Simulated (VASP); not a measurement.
# ScPd (Pm-3m) in VASP: notebook

Runs on ScPd. Level: r2SCAN. Tasks: relaxation of cell and atoms, relaxation of the atoms.

Program: VASP 6.6.1. These are calculated values, not measurements. Logs are shortened: lines on timing, memory, paths and dates and some standing lists are left out, and cuts for length are marked.

## 1. The cell of the first run

The structure is cubic, space group Pm-3m (No. 221). Conventional cell: a = 3.283 Å, b = 3.283 Å, c = 3.283 Å, α = 90.00°, β = 90.00°, γ = 90.00°. Within 3.7 Å of Sc (site symmetry m-3m) lie 8 Pd at 2.84 Å and 6 Sc at 3.28 Å. Pd (site symmetry m-3m) has 8 Sc at 2.84 Å and 6 Pd at 3.28 Å within 3.7 Å.

## 2. Relaxation of cell and atoms, r2SCAN

Contents of POSCAR:

```
ScPd
1.0
    3.2830000000      0.0000000000      0.0000000000
    0.0000000000      3.2830000000      0.0000000000
    0.0000000000      0.0000000000      3.2830000000
Sc Pd
1 1
Direct
    0.5000000000      0.5000000000      0.5000000000
    0.0000000000      0.0000000000      0.0000000000
```

Contents of INCAR.step1:

```
ALGO = Normal ; EDIFF = 1E-4
ENCUT = 600 ; GGA = PE
ISMEAR = -1 ; LASPH = True
LCHARG = False ; LREAL = False
LWAVE = True ; NELM = 60
PREC = Accurate ; SIGMA = 0.1
```

Contents of INCAR.step2:

```
ALGO = Normal ; EDIFF = 1E-7
EDIFFG = -0.01 ; ENCUT = 600
IBRION = 2 ; ISIF = 3
ISMEAR = -1 ; ISTART = 1
LASPH = True ; LCHARG = False
LMIXTAU = True ; LREAL = False
LWAVE = False ; METAGGA = R2SCAN
NELM = 60 ; NSW = 80
PREC = Accurate ; SIGMA = 0.1
```

Contents of KPOINTS:

```
k-points
0
Gamma
  10 10 10
```

Potentials or basis: VASP PAW PBE potentials, release 64 (Sc_sv, Pd).

Command:

```console
> cat potpaw_PBE.64/Sc_sv/POTCAR potpaw_PBE.64/Pd/POTCAR > POTCAR
> cp INCAR.step1 INCAR
> mpirun -np 1 vasp_std > vasp.out
> cp INCAR.step2 INCAR
> mpirun -np 1 vasp_std > vasp.out
```

OUTCAR:

```text
EDIFF = 1E-7
   EDIFFG = -0.01
   ENCUT = 600
   IBRION = 2
   ISIF = 3
   ISMEAR = -1
   ISTART = 1
   LASPH = True
   LREAL = False
   METAGGA = R2SCAN
   NELM = 60
   NSW = 80
   PREC = Accurate

 ion  position               nearest neighbor table
   1  0.500  0.500  0.500-   2 2.84   2 2.84   2 2.84   2 2.84   2 2.84   2 2.84   2 2.84   2 2.84

   2  0.000  0.000  0.000-   1 2.84   1 2.84   1 2.84   1 2.84   1 2.84   1 2.84   1 2.84   1 2.84

  LATTYP: Found a simple cubic cell.
 ALAT       =     3.2830000000

  Lattice vectors:

 A1 = (   3.2830000000,   0.0000000000,   0.0000000000)
 A2 = (   0.0000000000,   3.2830000000,   0.0000000000)
 A3 = (   0.0000000000,   0.0000000000,   3.2830000000)

Analysis of symmetry for initial positions (statically):
=====================================================================
 Subroutine PRICEL returns:
 Original cell was already a primitive cell.

 Routine SETGRP: Setting up the symmetry group for a
 simple cubic supercell.

 Subroutine GETGRP returns: Found 48 space group operations
 (whereof 48 operations were pure point group operations)
 out of a pool of 48 trial point group operations.

The static configuration has the point symmetry O_h .

Analysis of symmetry for dynamics (positions and initial velocities):
=====================================================================
 Subroutine PRICEL returns:
 Original cell was already a primitive cell.

 Routine SETGRP: Setting up the symmetry group for a
 simple cubic supercell.

 Subroutine GETGRP returns: Found 48 space group operations
 (whereof 48 operations were pure point group operations)
 out of a pool of 48 trial point group operations.

The dynamic configuration has the point symmetry O_h .

 Subroutine INISYM returns: Found 48 space group operations
 (whereof 48 operations are pure point group operations),
 and found     1 'primitive' translations

----------------------------------------------------------------------------------------

                                     Primitive cell

  volume of cell :      35.3845

  direct lattice vectors                    reciprocal lattice vectors
     3.283000000  0.000000000  0.000000000     0.304599452  0.000000000  0.000000000
     0.000000000  3.283000000  0.000000000     0.000000000  0.304599452  0.000000000
     0.000000000  0.000000000  3.283000000     0.000000000  0.000000000  0.304599452

  length of vectors
     3.283000000  3.283000000  3.283000000     0.304599452  0.304599452  0.304599452

  position of ions in fractional coordinates (direct lattice)
     0.500000000  0.500000000  0.500000000
     0.000000000  0.000000000  0.000000000

  ion indices of the primitive-cell ions
   primitive index   ion index
                 1           1
                 2           2

----------------------------------------------------------------------------------------

 KPOINTS: k-points

Automatic generation of k-mesh.
 Grid dimensions read from file:
 generate k-points for:   10   10   10

 Generating k-lattice:

  Cartesian coordinates                     Fractional coordinates (reciprocal lattice)
     0.030459945  0.000000000  0.000000000     0.100000000  0.000000000  0.000000000
     0.000000000  0.030459945  0.000000000     0.000000000  0.100000000  0.000000000
     0.000000000  0.000000000  0.030459945     0.000000000  0.000000000  0.100000000

  Length of vectors
     0.030459945  0.030459945  0.030459945

  Shift w.r.t. Gamma in fractional coordinates (k-lattice)
     0.000000000  0.000000000  0.000000000

 Subroutine IBZKPT returns following result:
 ===========================================

 Found     56 irreducible k-points:

 Following reciprocal coordinates:
            Coordinates               Weight
  0.000000  0.000000  0.000000      1.000000
  0.100000  0.000000  0.000000      6.000000
  0.200000  0.000000  0.000000      6.000000
  0.300000  0.000000  0.000000      6.000000
  0.400000  0.000000  0.000000      6.000000
  0.500000  0.000000  0.000000      3.000000
[... 16 lines left out ...]
  0.200000  0.100000  0.100000     24.000000
  0.300000  0.100000  0.100000     24.000000
 [... further k-points ...]
   k-points           NKPTS =     56   k-points in BZ     NKDIM =     56   number of bands    NBANDS=     14
   number of dos      NEDOS =    301   number of ions     NIONS =      2
   total plane-waves  NPLWV =  21952
   dimension x,y,z NGX =    28 NGY =   28 NGZ =   28
   dimension x,y,z NGXF=    56 NGYF=   56 NGZF=   56
   ions per type =               1   1
   NGX,Y,Z   is equivalent  to a cutoff of  14.18, 14.18, 14.18 a.u.
   NGXF,Y,Z  is equivalent  to a cutoff of  28.36, 28.36, 28.36 a.u.
 SYSTEM =  unknown system
   PREC   = accura    normal or accurate (medium, high low for compatibility)
   ISTART =      1    job   : 0-new  1-cont  2-samecut
   ICHARG =      0    charge: 1-file 2-atom 10-const
   ISPIN  =      1    spin polarized calculation?
   LNONCOLLINEAR =      F non collinear calculations
   LSORBIT =      F    spin-orbit coupling
   LASPH  =      T    aspherical Exc in radial PAW
   ENCUT  =  600.0 eV  44.10 Ry    6.64 a.u.   6.56  6.56  6.56*2*pi/ulx,y,z
   NELM   =     60;   NELMIN=  2; NELMDL=  0     # of ELM steps
   EDIFF  = 0.1E-06   stopping-criterion for ELM
   LREAL  =      F    real-space projection
   EDIFFG = -.1E-01   stopping-criterion for IOM
   NSW    =     80    number of steps for IOM
   IBRION =      2    ionic relax: 0-MD 1-quasi-New 2-CG
   NFREE  =      1    steps in history (QN), initial steepest desc. (CG)
   ISIF   =      3    stress and relaxation
   ISYM   =      2    0-nonsym 1-usesym 2-fastsym
   POTIM  = 0.5000    time-step for ionic-motion
   TEBEG  =    0.0;   TEEND  =   0.0 temperature during run
   PSTRESS=    0.0 pullay stress
   NELECT =      21.0000    total number of electrons
   NUPDOWN=      -1.0000    fix difference up-down
   EMIN   =  10.00;   EMAX   =-10.00  energy-range for DOS
   EFERMI =   0.00;   METHOD = LEGACY
   ISMEAR =    -1;   SIGMA  =   0.10  broadening in eV -4-tet -1-fermi 0-gaus
   EFERMI_NEDOS =   21; number of points for ismear=-14 and -15
   IALGO  =     38    algorithm
   IMIX   =      4    mixing-type and parameters
     AMIX     =   0.40;   BMIX     =  1.00
     AMIX_MAG =   1.60;   BMIX_MAG =  1.00
  volume/ion in A,a.u.               =      17.69       119.39
  Fermi-wavevector in a.u.,A,eV,Ry     =   1.375763  2.599816 25.752082  1.892725
  Thomas-Fermi vector in A             =   2.501069
   LORBIT       =      0    0 simple, 1 ext, 2 COOP (PROOUT), +10 PAW based schemes
   METAGGA = R2SCAN    functional components
   LHFCALC =     F    Hartree Fock is set to
   AEXX    =    0.0000 exact exchange contribution
   IVDW    =     0    specifies the selected vdW correction
   LEPSILON=     F    determine dielectric tensor
   LRPA    =     F    only Hartree local field effects (RPA)
 conjugate gradient relaxation of ions
 non-spin polarized calculation
  energy-cutoff  :      600.00
  volume of cell :       35.38
 maximum number of plane-waves:      1208
 NGX is ok and might be reduce to    28
   NGX = 13   NGY = 13   NGZ = 13

--------------------------------------- Ionic step        1  -------------------------------------------

 number of electron      21.0000004 magnetization

 Free energy of the ion-electron system (eV)
  ---------------------------------------------------
  ext. energy  EPLUGINS =         0.00000000
  ---------------------------------------------------
  free energy    TOTEN  =       -36.17204096 eV

  energy without entropy =      -36.11864567  energy(sigma->0) =      -36.14534331

------------------------ aborting loop because EDIFF is reached ----------------------------------------

  FORCE on cell =-STRESS in cart. coord.  units (eV):
  Direction    XX          YY          ZZ          XY          YZ          ZX
  --------------------------------------------------------------------------------------
  -------------------------------------------------------------------------------------
  Total        0.4557937      0.4557937      0.4557937      0.0000000      0.0000000      0.0000000
  in kB       20.6379340     20.6379340     20.6379340      0.0000000      0.0000000      0.0000000
  external PRESSURE =      20.6379340 kB  Pullay stress =       0.0000000 kB
[... 57 lines left out ...]
  energy  without entropy=      -36.1187653506  energy(sigma->0) =      -36.14545801

--------------------------------------- Ionic step        3  -------------------------------------------

 number of electron      21.0000001 magnetization

 Free energy of the ion-electron system (eV)
  ---------------------------------------------------
  ext. energy  EPLUGINS =         0.00000000
  ---------------------------------------------------
  free energy    TOTEN  =       -36.17573686 eV

  energy without entropy =      -36.12236644  energy(sigma->0) =      -36.14905165

 E-fermi :   7.3139     XC(G=0): -12.5282

 val. band max:        7.2292252357   @ k =   0.5000   0.4000   0.3000
 cond. band min:       7.3286867393   @ k =   0.4000   0.2000   0.2000
 fundamental gap:      0.0994615036
 Fermi energy:         7.3139299470

 k-point     1 :       0.0000    0.0000    0.0000
  band No.  band energies     occupation
      1     -44.7931      2.00000
      2     -22.3490      2.00000
      3     -22.3490      2.00000
      4     -22.3490      2.00000
      5       0.2036      2.00000
      6       2.4249      2.00000
      7       2.4249      2.00000
      8       4.2950      2.00000
      9       4.2950      2.00000
     10       4.2950      2.00000
     11       8.6207      0.00000
     12       8.6207      0.00000
     13      10.6677      0.00000
     14      10.6677      0.00000
[... 375 lines left out ...]
 k-point    24 :       0.3000    0.1000    0.1000
  band No.  band energies     occupation
      1     -44.7774      2.00000
      2     -22.4810      2.00000
      3     -22.3577      2.00000
      4     -22.3570      2.00000
      5       1.8687      2.00000
      6       2.9734      2.00000
      7       3.2594      2.00000
      8       3.9627      2.00000
      9       4.0509      2.00000
     10       4.3405      2.00000
     11       8.1105      0.00069
     12       8.1458      0.00049
     13       9.1676      0.00000
     14       9.2229      0.00000

 [... further k-points ...]

------------------------ aborting loop because EDIFF is reached ----------------------------------------

  FORCE on cell =-STRESS in cart. coord.  units (eV):
  Direction    XX          YY          ZZ          XY          YZ          ZX
  --------------------------------------------------------------------------------------
  -------------------------------------------------------------------------------------
  Total        0.0010794      0.0010794      0.0010794      0.0000000      0.0000000     -0.0000000
  in kB        0.0480793      0.0480793      0.0480793      0.0000000      0.0000000     -0.0000000
  external PRESSURE =       0.0480793 kB  Pullay stress =       0.0000000 kB
[... 17 lines left out ...]
  FREE ENERGIE OF THE ION-ELECTRON SYSTEM (eV)
  ---------------------------------------------------
  free  energy   TOTEN  =       -36.1757368560 eV

  energy  without entropy=      -36.1223664409  energy(sigma->0) =      -36.14905165

 reached required accuracy - stopping structural energy minimisation
```

Run time: 3.3 min. Hardware: 1 thread of AMD EPYC 9R45 (Zen 5), shared host; peak memory 0.17 GiB.

What came out:

```
Free energy                           : -36.1757 eV
Relaxed volume                        : 17.99 Å³/atom
Relaxed cell                          : a = 3.301 Å, b = 3.301 Å, c = 3.301 Å, α = 90.00°, β = 90.00°, γ = 90.00°
Space group after relaxing (to 0.1 Å) : Pm-3m (No. 221)
Energy gained by relaxing             : 1.8 meV/atom
Ionic steps                           : 3
Pressure after relaxing               : 0.0 GPa
Band gap on the k mesh                : zero (an odd number of electrons rules out a gap without spin polarisation)
```

Step by step:
```
step  energy change (eV)  largest force (eV/Å)  pressure (GPa)  volume (Å³)
   1              0.0000                0.0000            2.06        35.38
   2             -0.0001                0.0000           -1.90        36.56
   3             -0.0037                0.0000            0.00        35.97
```

Final structure:
```xyz
2
Lattice="3.3010 0.0000 0.0000 0.0000 3.3010 0.0000 0.0000 0.0000 3.3010" Properties=species:S:1:pos:R:3 pbc="T T T"
Sc    1.6505    1.6505    1.6505
Pd    0.0000    0.0000    0.0000
```

Caveat: the PAW data sets were made with another functional, which shifts forces and pressure a little. Zero-point motion and thermal expansion aren't in these numbers.

## 3. Relaxation of the atoms, r2SCAN

This run uses another cell than the first one, of 16.86 Å³/atom.

Contents of POSCAR:

```
ScPd
1.0
    3.2306780100      0.0000000000      0.0000000000
    0.0000000000      3.2306780100      0.0000000000
    0.0000000000      0.0000000000      3.2306780100
Sc Pd
1 1
Direct
    0.5000000000      0.5000000000      0.5000000000
    0.0000000000      0.0000000000      0.0000000000
```

Contents of INCAR.step1:

```
SYSTEM = ScPd
PREC = Accurate
ENCUT = 520
ISMEAR = -1
SIGMA = 0.1
LREAL = .FALSE.
LASPH = .TRUE.
NELM = 80
GGA = PE
ALGO = Normal
EDIFF = 1E-4
LWAVE = .TRUE.
LCHARG = .FALSE.
```

Contents of INCAR.step2:

```
SYSTEM = ScPd
PREC = Accurate
ENCUT = 520
EDIFF = 1E-6
ISMEAR = -1
SIGMA = 0.1
LREAL = .FALSE.
LASPH = .TRUE.
NELM = 80
ALGO = Normal
ISIF = 2
LWAVE = .FALSE.
LCHARG = .FALSE.
METAGGA = R2SCAN
LMIXTAU = .TRUE.
IBRION = 2
NSW = 50
EDIFFG = -0.01
ISTART = 1
```

Contents of KPOINTS:

```
Automatic mesh
0
G
  10 10 10
  0 0 0
```

Potentials or basis: VASP PAW PBE potentials, release 64 (Sc_sv, Pd).

Command:

```console
> cat potpaw_PBE.64/Sc_sv/POTCAR potpaw_PBE.64/Pd/POTCAR > POTCAR
> cp INCAR.step1 INCAR
> mpirun -np 1 vasp_std > vasp.out
> cp INCAR.step2 INCAR
> mpirun -np 1 vasp_std > vasp.out
```

It took 45 s on 1 thread of AMD EPYC 9R45 (Zen 5), shared host; peak memory 0.13 GiB.

It converged, with:

```yaml
Free_energy: -36.1156 eV
Pressure_after_relaxing: 8.9 GPa
Band_gap_on_the_k_mesh: zero (an odd number of electrons rules out a gap without spin polarisation)
```

Final structure:
```xyz
2
Lattice="3.2307 0.0000 0.0000 0.0000 3.2307 0.0000 0.0000 0.0000 3.2307" Properties=species:S:1:pos:R:3 pbc="T T T"
Sc    1.6153    1.6153    1.6153
Pd    0.0000    0.0000    0.0000
```

Levels at points of the mesh, in eV from the Fermi level:
| k point | band 7 | band 8 | band 9 | band 10 | band 11 | band 12 | band 13 | band 14 |
| --- | --- | --- | --- | --- | --- | --- | --- | --- |
| (0.00, 0.00, 0.00) | -5.33 | -3.25 | -3.25 | -3.25 | 1.36 | 1.36 | 3.59 | 3.59 |
| (0.50, 0.00, 0.00) | -3.59 | -3.59 | -3.28 | -2.95 | -0.80 | 0.08 | 1.44 | 1.44 |
| (0.50, 0.50, 0.00) | -4.13 | -4.13 | -2.24 | -0.62 | 0.56 | 0.56 | 1.89 | 3.41 |
| (0.50, 0.50, 0.50) | -4.51 | -2.20 | -2.20 | -1.37 | -1.37 | -1.37 | 4.08 | 4.08 |

Caveat: the relaxation stopped at its first step, so nothing moved; the PAW data sets were made with another functional, which shifts forces and pressure a little.

The gap in the log of VASP goes by the Fermi energy; the results here count the filled bands.